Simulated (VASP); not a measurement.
# ScIn (P4/mmm) in VASP: further runs

ScIn is run at these levels: PBEsol; tasks: single point.

Everything below comes from runs of VASP 6.6.1. Logs are shortened: lines on timing, memory, paths and dates and some standing lists are left out, and cuts for length are marked.

## 1. The cell of the first run

Symmetry: P4/mmm, No. 123, tetragonal system. The conventional cell has a = 3.141 Å, b = 3.141 Å, c = 4.305 Å, α = 90.00°, β = 90.00°, γ = 90.00°. Sc (site symmetry 4/mmm) has 8 In at 3.09 Å and 4 Sc at 3.14 Å within 4.1 Å. Within 4.1 Å of In (site symmetry 4/mmm) lie 8 Sc at 3.09 Å and 4 In at 3.14 Å.

## 2. Single point, PBEsol

Input file INCAR:

```
SYSTEM = ScIn
  PREC = Accurate
  ENCUT = 520
  EDIFF = 1E-7
  ISMEAR = -1
  SIGMA = 0.05
  LREAL = .False.
  LASPH = .True.
  NELM = 100
  ALGO = Normal
  ISIF = 2
  LWAVE = .False.
  LCHARG = .False.
  GGA = PS
  NBANDS = 19
```

Input file KPOINTS:

```
regular mesh
0
Gamma
  7 7 5
  0 0 0
```

Input file POSCAR:

```
ScIn
1.0
    3.1407780113      0.0000000000      0.0000000000
    0.0000000000      3.1407780113      0.0000000000
    0.0000000000      0.0000000000      4.3054927751
Sc In
1 1
Direct
    0.0000000000      0.0000000000      0.0000000000
    0.5000000000      0.5000000000      0.5000000000
```

Potentials or basis: VASP PAW PBE potentials, release 64 (Sc_sv, In_d).

The run is started by

```console
$ cat potpaw_PBE.64/Sc_sv/POTCAR potpaw_PBE.64/In_d/POTCAR > POTCAR
$ mpirun -np 1 vasp_std > vasp.out
```

OUTCAR:

```text
SYSTEM = ScIn
   PREC = Accurate
   ENCUT = 520
   EDIFF = 1E-7
   ISMEAR = -1
   LREAL = .False.
   LASPH = .True.
   NELM = 100
   ISIF = 2
   GGA = PS

 ion  position               nearest neighbor table
   1  0.000  0.000  0.000-   2 3.09   2 3.09   2 3.09   2 3.09   2 3.09   2 3.09   2 3.09   2 3.09

   2  0.500  0.500  0.500-   1 3.09   1 3.09   1 3.09   1 3.09   1 3.09   1 3.09   1 3.09   1 3.09

  LATTYP: Found a simple tetragonal cell.
 ALAT       =     3.1407780113
 C/A-ratio  =     1.3708363850

  Lattice vectors:

 A1 = (   3.1407780113,   0.0000000000,   0.0000000000)
 A2 = (   0.0000000000,   3.1407780113,   0.0000000000)
 A3 = (   0.0000000000,   0.0000000000,   4.3054927751)

Analysis of symmetry for initial positions (statically):
=====================================================================
 Subroutine PRICEL returns:
 Original cell was already a primitive cell.

 Routine SETGRP: Setting up the symmetry group for a
 simple tetragonal supercell.

 Subroutine GETGRP returns: Found 16 space group operations
 (whereof 16 operations were pure point group operations)
 out of a pool of 16 trial point group operations.

The static configuration has the point symmetry D_4h.

Analysis of symmetry for dynamics (positions and initial velocities):
=====================================================================
 Subroutine PRICEL returns:
 Original cell was already a primitive cell.

 Routine SETGRP: Setting up the symmetry group for a
 simple tetragonal supercell.

 Subroutine GETGRP returns: Found 16 space group operations
 (whereof 16 operations were pure point group operations)
 out of a pool of 16 trial point group operations.

The dynamic configuration has the point symmetry D_4h.

 Subroutine INISYM returns: Found 16 space group operations
 (whereof 16 operations are pure point group operations),
 and found     1 'primitive' translations

----------------------------------------------------------------------------------------

                                     Primitive cell

  volume of cell :      42.4715

  direct lattice vectors                    reciprocal lattice vectors
     3.140778011  0.000000000  0.000000000     0.318392448  0.000000000  0.000000000
     0.000000000  3.140778011  0.000000000     0.000000000  0.318392448  0.000000000
     0.000000000  0.000000000  4.305492775     0.000000000  0.000000000  0.232261451

  length of vectors
     3.140778011  3.140778011  4.305492775     0.318392448  0.318392448  0.232261451

  position of ions in fractional coordinates (direct lattice)
     0.000000000  0.000000000  0.000000000
     0.500000000  0.500000000  0.500000000

  ion indices of the primitive-cell ions
   primitive index   ion index
                 1           1
                 2           2

----------------------------------------------------------------------------------------

 KPOINTS: regular mesh

Automatic generation of k-mesh.
 Grid dimensions read from file:
 generate k-points for:    7    7    5

 Generating k-lattice:

  Cartesian coordinates                     Fractional coordinates (reciprocal lattice)
     0.045484635  0.000000000  0.000000000     0.142857143  0.000000000  0.000000000
     0.000000000  0.045484635  0.000000000     0.000000000  0.142857143  0.000000000
     0.000000000  0.000000000  0.046452290     0.000000000  0.000000000  0.200000000

  Length of vectors
     0.045484635  0.045484635  0.046452290

  Shift w.r.t. Gamma in fractional coordinates (k-lattice)
     0.000000000  0.000000000  0.000000000

 Subroutine IBZKPT returns following result:
 ===========================================

 Found     30 irreducible k-points:

 Following reciprocal coordinates:
            Coordinates               Weight
  0.000000  0.000000  0.000000      1.000000
  0.142857  0.000000  0.000000      4.000000
  0.285714  0.000000  0.000000      4.000000
  0.428571  0.000000  0.000000      4.000000
  0.142857  0.142857  0.000000      4.000000
  0.285714  0.142857  0.000000      8.000000
[... 16 lines left out ...]
  0.285714  0.000000  0.400000      8.000000
  0.428571  0.000000  0.400000      8.000000
 [... further k-points ...]
   k-points           NKPTS =     30   k-points in BZ     NKDIM =     30   number of bands    NBANDS=     19
   number of dos      NEDOS =    301   number of ions     NIONS =      2
   total plane-waves  NPLWV =  18432
   dimension x,y,z NGX =    24 NGY =   24 NGZ =   32
   dimension x,y,z NGXF=    48 NGYF=   48 NGZF=   64
   ions per type =               1   1
   NGX,Y,Z   is equivalent  to a cutoff of  12.70, 12.70, 12.36 a.u.
   NGXF,Y,Z  is equivalent  to a cutoff of  25.41, 25.41, 24.71 a.u.
 SYSTEM =  ScIn
   PREC   = accura    normal or accurate (medium, high low for compatibility)
   ISTART =      0    job   : 0-new  1-cont  2-samecut
   ICHARG =      2    charge: 1-file 2-atom 10-const
   ISPIN  =      1    spin polarized calculation?
   LNONCOLLINEAR =      F non collinear calculations
   LSORBIT =      F    spin-orbit coupling
   LASPH  =      T    aspherical Exc in radial PAW
   ENCUT  =  520.0 eV  38.22 Ry    6.18 a.u.   5.84  5.84  8.01*2*pi/ulx,y,z
   NELM   =    100;   NELMIN=  2; NELMDL= -5     # of ELM steps
   EDIFF  = 0.1E-06   stopping-criterion for ELM
   LREAL  =      F    real-space projection
   EDIFFG = 0.1E-05   stopping-criterion for IOM
   NSW    =      0    number of steps for IOM
   IBRION =     -1    ionic relax: 0-MD 1-quasi-New 2-CG
   NFREE  =      0    steps in history (QN), initial steepest desc. (CG)
   ISIF   =      2    stress and relaxation
   ISYM   =      2    0-nonsym 1-usesym 2-fastsym
   POTIM  = 0.5000    time-step for ionic-motion
   TEBEG  =    0.0;   TEEND  =   0.0 temperature during run
   PSTRESS=    0.0 pullay stress
   NELECT =      24.0000    total number of electrons
   NUPDOWN=      -1.0000    fix difference up-down
   EMIN   =  10.00;   EMAX   =-10.00  energy-range for DOS
   EFERMI =   0.00;   METHOD = LEGACY
   ISMEAR =    -1;   SIGMA  =   0.05  broadening in eV -4-tet -1-fermi 0-gaus
   EFERMI_NEDOS =   21; number of points for ismear=-14 and -15
   IALGO  =     38    algorithm
   IMIX   =      4    mixing-type and parameters
     AMIX     =   0.40;   BMIX     =  1.00
     AMIX_MAG =   1.60;   BMIX_MAG =  1.00
  volume/ion in A,a.u.               =      21.24       143.31
  Fermi-wavevector in a.u.,A,eV,Ry     =   1.353462  2.557673 24.923967  1.831860
  Thomas-Fermi vector in A             =   2.480715
   LORBIT       =      0    0 simple, 1 ext, 2 COOP (PROOUT), +10 PAW based schemes
   GGA     = PS    functional components
   LHFCALC =     F    Hartree Fock is set to
   AEXX    =    0.0000 exact exchange contribution
   IVDW    =     0    specifies the selected vdW correction
   LEPSILON=     F    determine dielectric tensor
   LRPA    =     F    only Hartree local field effects (RPA)
 non-spin polarized calculation
  energy-cutoff  :      520.00
  volume of cell :       42.47
 maximum number of plane-waves:      1161
 NGX is ok and might be reduce to    24
   NGX = 11   NGY = 11   NGZ = 17

 number of electron      24.0000006 magnetization

 Free energy of the ion-electron system (eV)
  ---------------------------------------------------
  ext. energy  EPLUGINS =         0.00000000
  ---------------------------------------------------
  free energy    TOTEN  =       -10.58482614 eV

  energy without entropy =      -10.56901694  energy(sigma->0) =      -10.57692154

 E-fermi :   7.1709     XC(G=0): -11.0232

 val. band max:        7.1250363937   @ k =   0.4286   0.2857   0.0000
 cond. band min:       7.1755510596   @ k =   0.1429   0.1429   0.0000
 fundamental gap:      0.0505146660
 Fermi energy:         7.1709279398

 k-point     1 :       0.0000    0.0000    0.0000
  band No.  band energies     occupation
      1     -42.1974      2.00000
      2     -20.9652      2.00000
      3     -20.7720      2.00000
      4     -20.7720      2.00000
      5      -7.3668      2.00000
      6      -7.1262      2.00000
[... 11 lines left out ...]
     18      13.5892      0.00000
     19      13.5892      0.00000

 k-point     2 :       0.1429    0.0000    0.0000
  band No.  band energies     occupation
      1     -42.1911      2.00000
      2     -20.9585      2.00000
      3     -20.8341      2.00000
      4     -20.7668      2.00000
      5      -7.3097      2.00000
      6      -7.0832      2.00000
[... 11 lines left out ...]
     18      13.5597      0.00000
     19      14.2408      0.00000

 k-point     3 :       0.2857    0.0000    0.0000
  band No.  band energies     occupation
      1     -42.1769      2.00000
      2     -20.9715      2.00000
      3     -20.9435      2.00000
      4     -20.7550      2.00000
      5      -7.2296      2.00000
      6      -7.0079      2.00000
[... 11 lines left out ...]
     18      13.3386      0.00000
     19      15.7577      0.00000

 k-point     4 :       0.4286    0.0000    0.0000
  band No.  band energies     occupation
      1     -42.1655      2.00000
      2     -21.0794      2.00000
      3     -20.9315      2.00000
      4     -20.7456      2.00000
      5      -7.1937      2.00000
      6      -7.0754      2.00000
[... 11 lines left out ...]
     18      12.9051      0.00000
     19      15.3929      0.00000

 k-point     5 :       0.1429    0.1429    0.0000
  band No.  band energies     occupation
      1     -42.1849      2.00000
      2     -20.9518      2.00000
      3     -20.8316      2.00000
      4     -20.8248      2.00000
      5      -7.2362      2.00000
      6      -7.0572      2.00000
[... 11 lines left out ...]
     18      12.0263      0.00000
     19      14.0107      0.00000
[... 334 lines left out ...]
      2     -20.9838      2.00000
      3     -20.7722      2.00000
      4     -20.7722      2.00000
      5      -7.3617      2.00000
      6      -7.0847      2.00000
[... 11 lines left out ...]
     18      16.0026      0.00000
     19      17.2086      0.00000

 k-point    22 :       0.1429    0.0000    0.4000
  band No.  band energies     occupation
      1     -42.1905      2.00000
      2     -20.9755      2.00000
      3     -20.8334      2.00000
      4     -20.7668      2.00000
      5      -7.3054      2.00000
      6      -7.0430      2.00000
[... 11 lines left out ...]
     18      16.2427      0.00000
     19      16.7678      0.00000

 k-point    23 :       0.2857    0.0000    0.4000
  band No.  band energies     occupation
      1     -42.1765      2.00000
      2     -20.9689      2.00000
      3     -20.9568      2.00000
      4     -20.7544      2.00000
      5      -7.2231      2.00000
      6      -7.0379      2.00000
[... 11 lines left out ...]
     18      14.2165      0.00000
     19      16.8073      0.00000

 k-point    24 :       0.4286    0.0000    0.4000
  band No.  band energies     occupation
      1     -42.1651      2.00000
      2     -21.0753      2.00000
      3     -20.9418      2.00000
      4     -20.7445      2.00000
      5      -7.1859      2.00000
      6      -7.1222      2.00000
[... 11 lines left out ...]
     18      12.7910      0.00000
     19      17.3515      0.00000

 [... further k-points ...]
[... 5 lines left out ...]
  --------------------------------------------------------------------------------------
  -------------------------------------------------------------------------------------
  Total        0.4079064      0.4079064      0.0425155      0.0000000      0.0000000      0.0000000
  in kB       15.3877028     15.3877028      1.6038398      0.0000000      0.0000000      0.0000000
  external PRESSURE =      10.7930818 kB  Pullay stress =       0.0000000 kB

 VOLUME and BASIS-vectors are now :
 -----------------------------------------------------------------------------
  energy-cutoff  :      520.00
  volume of cell :       42.47
      direct lattice vectors                 reciprocal lattice vectors
     3.140778011  0.000000000  0.000000000     0.318392448  0.000000000  0.000000000
     0.000000000  3.140778011  0.000000000     0.000000000  0.318392448  0.000000000
     0.000000000  0.000000000  4.305492775     0.000000000  0.000000000  0.232261451

 POSITION                                       TOTAL-FORCE (eV/Angst)
 -----------------------------------------------------------------------------------
      0.00000      0.00000      0.00000         0.000000      0.000000      0.000000
      1.57039      1.57039      2.15275         0.000000      0.000000      0.000000
 -----------------------------------------------------------------------------------
    total drift:                                0.000000      0.000000     -0.000000

  FREE ENERGIE OF THE ION-ELECTRON SYSTEM (eV)
  ---------------------------------------------------
  free  energy   TOTEN  =       -10.5848261392 eV

  energy  without entropy=      -10.5690169412  energy(sigma->0) =      -10.57692154
```

Run time: 13 s. Hardware: 1 thread of Intel Xeon 6975P-C, shared host; peak memory 0.16 GiB.

What came out:

```yaml
Free_energy: -10.5848 eV
Pressure: 1.1 GPa
Band_gap_on_the_k_mesh: zero (band 12 reaches 7.38 eV, above the bottom of band 13 at 7.00 eV)
```

Stress tensor (GPa, compression positive):
```
1.54 0.00 0.00
0.00 1.54 0.00
0.00 0.00 0.16
```

Levels at points of the mesh, in eV from the Fermi level:
```tsv
k point	band 10	band 11	band 12	band 13	band 14	band 15
(0.00, 0.00, 0.00)	-8.90	-0.84	-0.21	-0.13	2.64	2.64
```

Caveat: the PAW data sets were made with another functional, which shifts forces and pressure a little; spin-orbit coupling is left out, which moves the levels of the heavy elements.

## 3. Single point, PBEsol

This run uses another cell than the first one, of 21.91 Å³/atom, 1.032 times its volume.

Input file INCAR:

```
SYSTEM = ScIn
PREC = Accurate
ENCUT = 520
EDIFF = 1E-7
ISMEAR = -1
SIGMA = 0.05
LREAL = .False.
LASPH = .True.
NELM = 100
ALGO = Normal
ISIF = 2
LWAVE = .False.
LCHARG = .True.
GGA = PS
LELF = .True.
LVHAR = .True.
NBANDS = 19
```

KPOINTS is that of step 2.

Input file POSCAR:

```
ScIn
1.0
    3.1734968036      0.0000000000      0.0000000000
    0.0000000000      3.1734968036      0.0000000000
    0.0000000000      0.0000000000      4.3503448861
Sc In
1 1
Direct
    0.0000000000      0.0000000000      0.0000000000
    0.5000000000      0.5000000000      0.5000000000
```

Potentials or basis: VASP PAW PBE potentials, release 64 (Sc_sv, In_d).

The run is started by

```console
$ cat potpaw_PBE.64/Sc_sv/POTCAR potpaw_PBE.64/In_d/POTCAR > POTCAR
$ mpirun -np 1 vasp_std > vasp.out
```

Run time: 14 s. Hardware: 1 thread of Intel Xeon 6975P-C, shared host; peak memory 0.16 GiB.

The run converged. Its results:

```
Free energy            : -10.5845 eV
Pressure               : -1.3 GPa
Band gap on the k mesh : zero (band 12 reaches 7.08 eV, above the bottom of band 13 at 6.72 eV)
```

Stress tensor (GPa, compression positive):
```
-0.78  0.00  0.00
 0.00 -0.78  0.00
 0.00  0.00 -2.25
```

Levels at points of the mesh, in eV from the Fermi level:
| k point | band 10 | band 11 | band 12 | band 13 | band 14 | band 15 |
| --- | --- | --- | --- | --- | --- | --- |
| (0.00, 0.00, 0.00) | -8.74 | -0.83 | -0.24 | -0.12 | 2.54 | 2.54 |

Caveat: the PAW data sets were made with another functional, which shifts forces and pressure a little; spin-orbit coupling is left out, which moves the levels of the heavy elements.
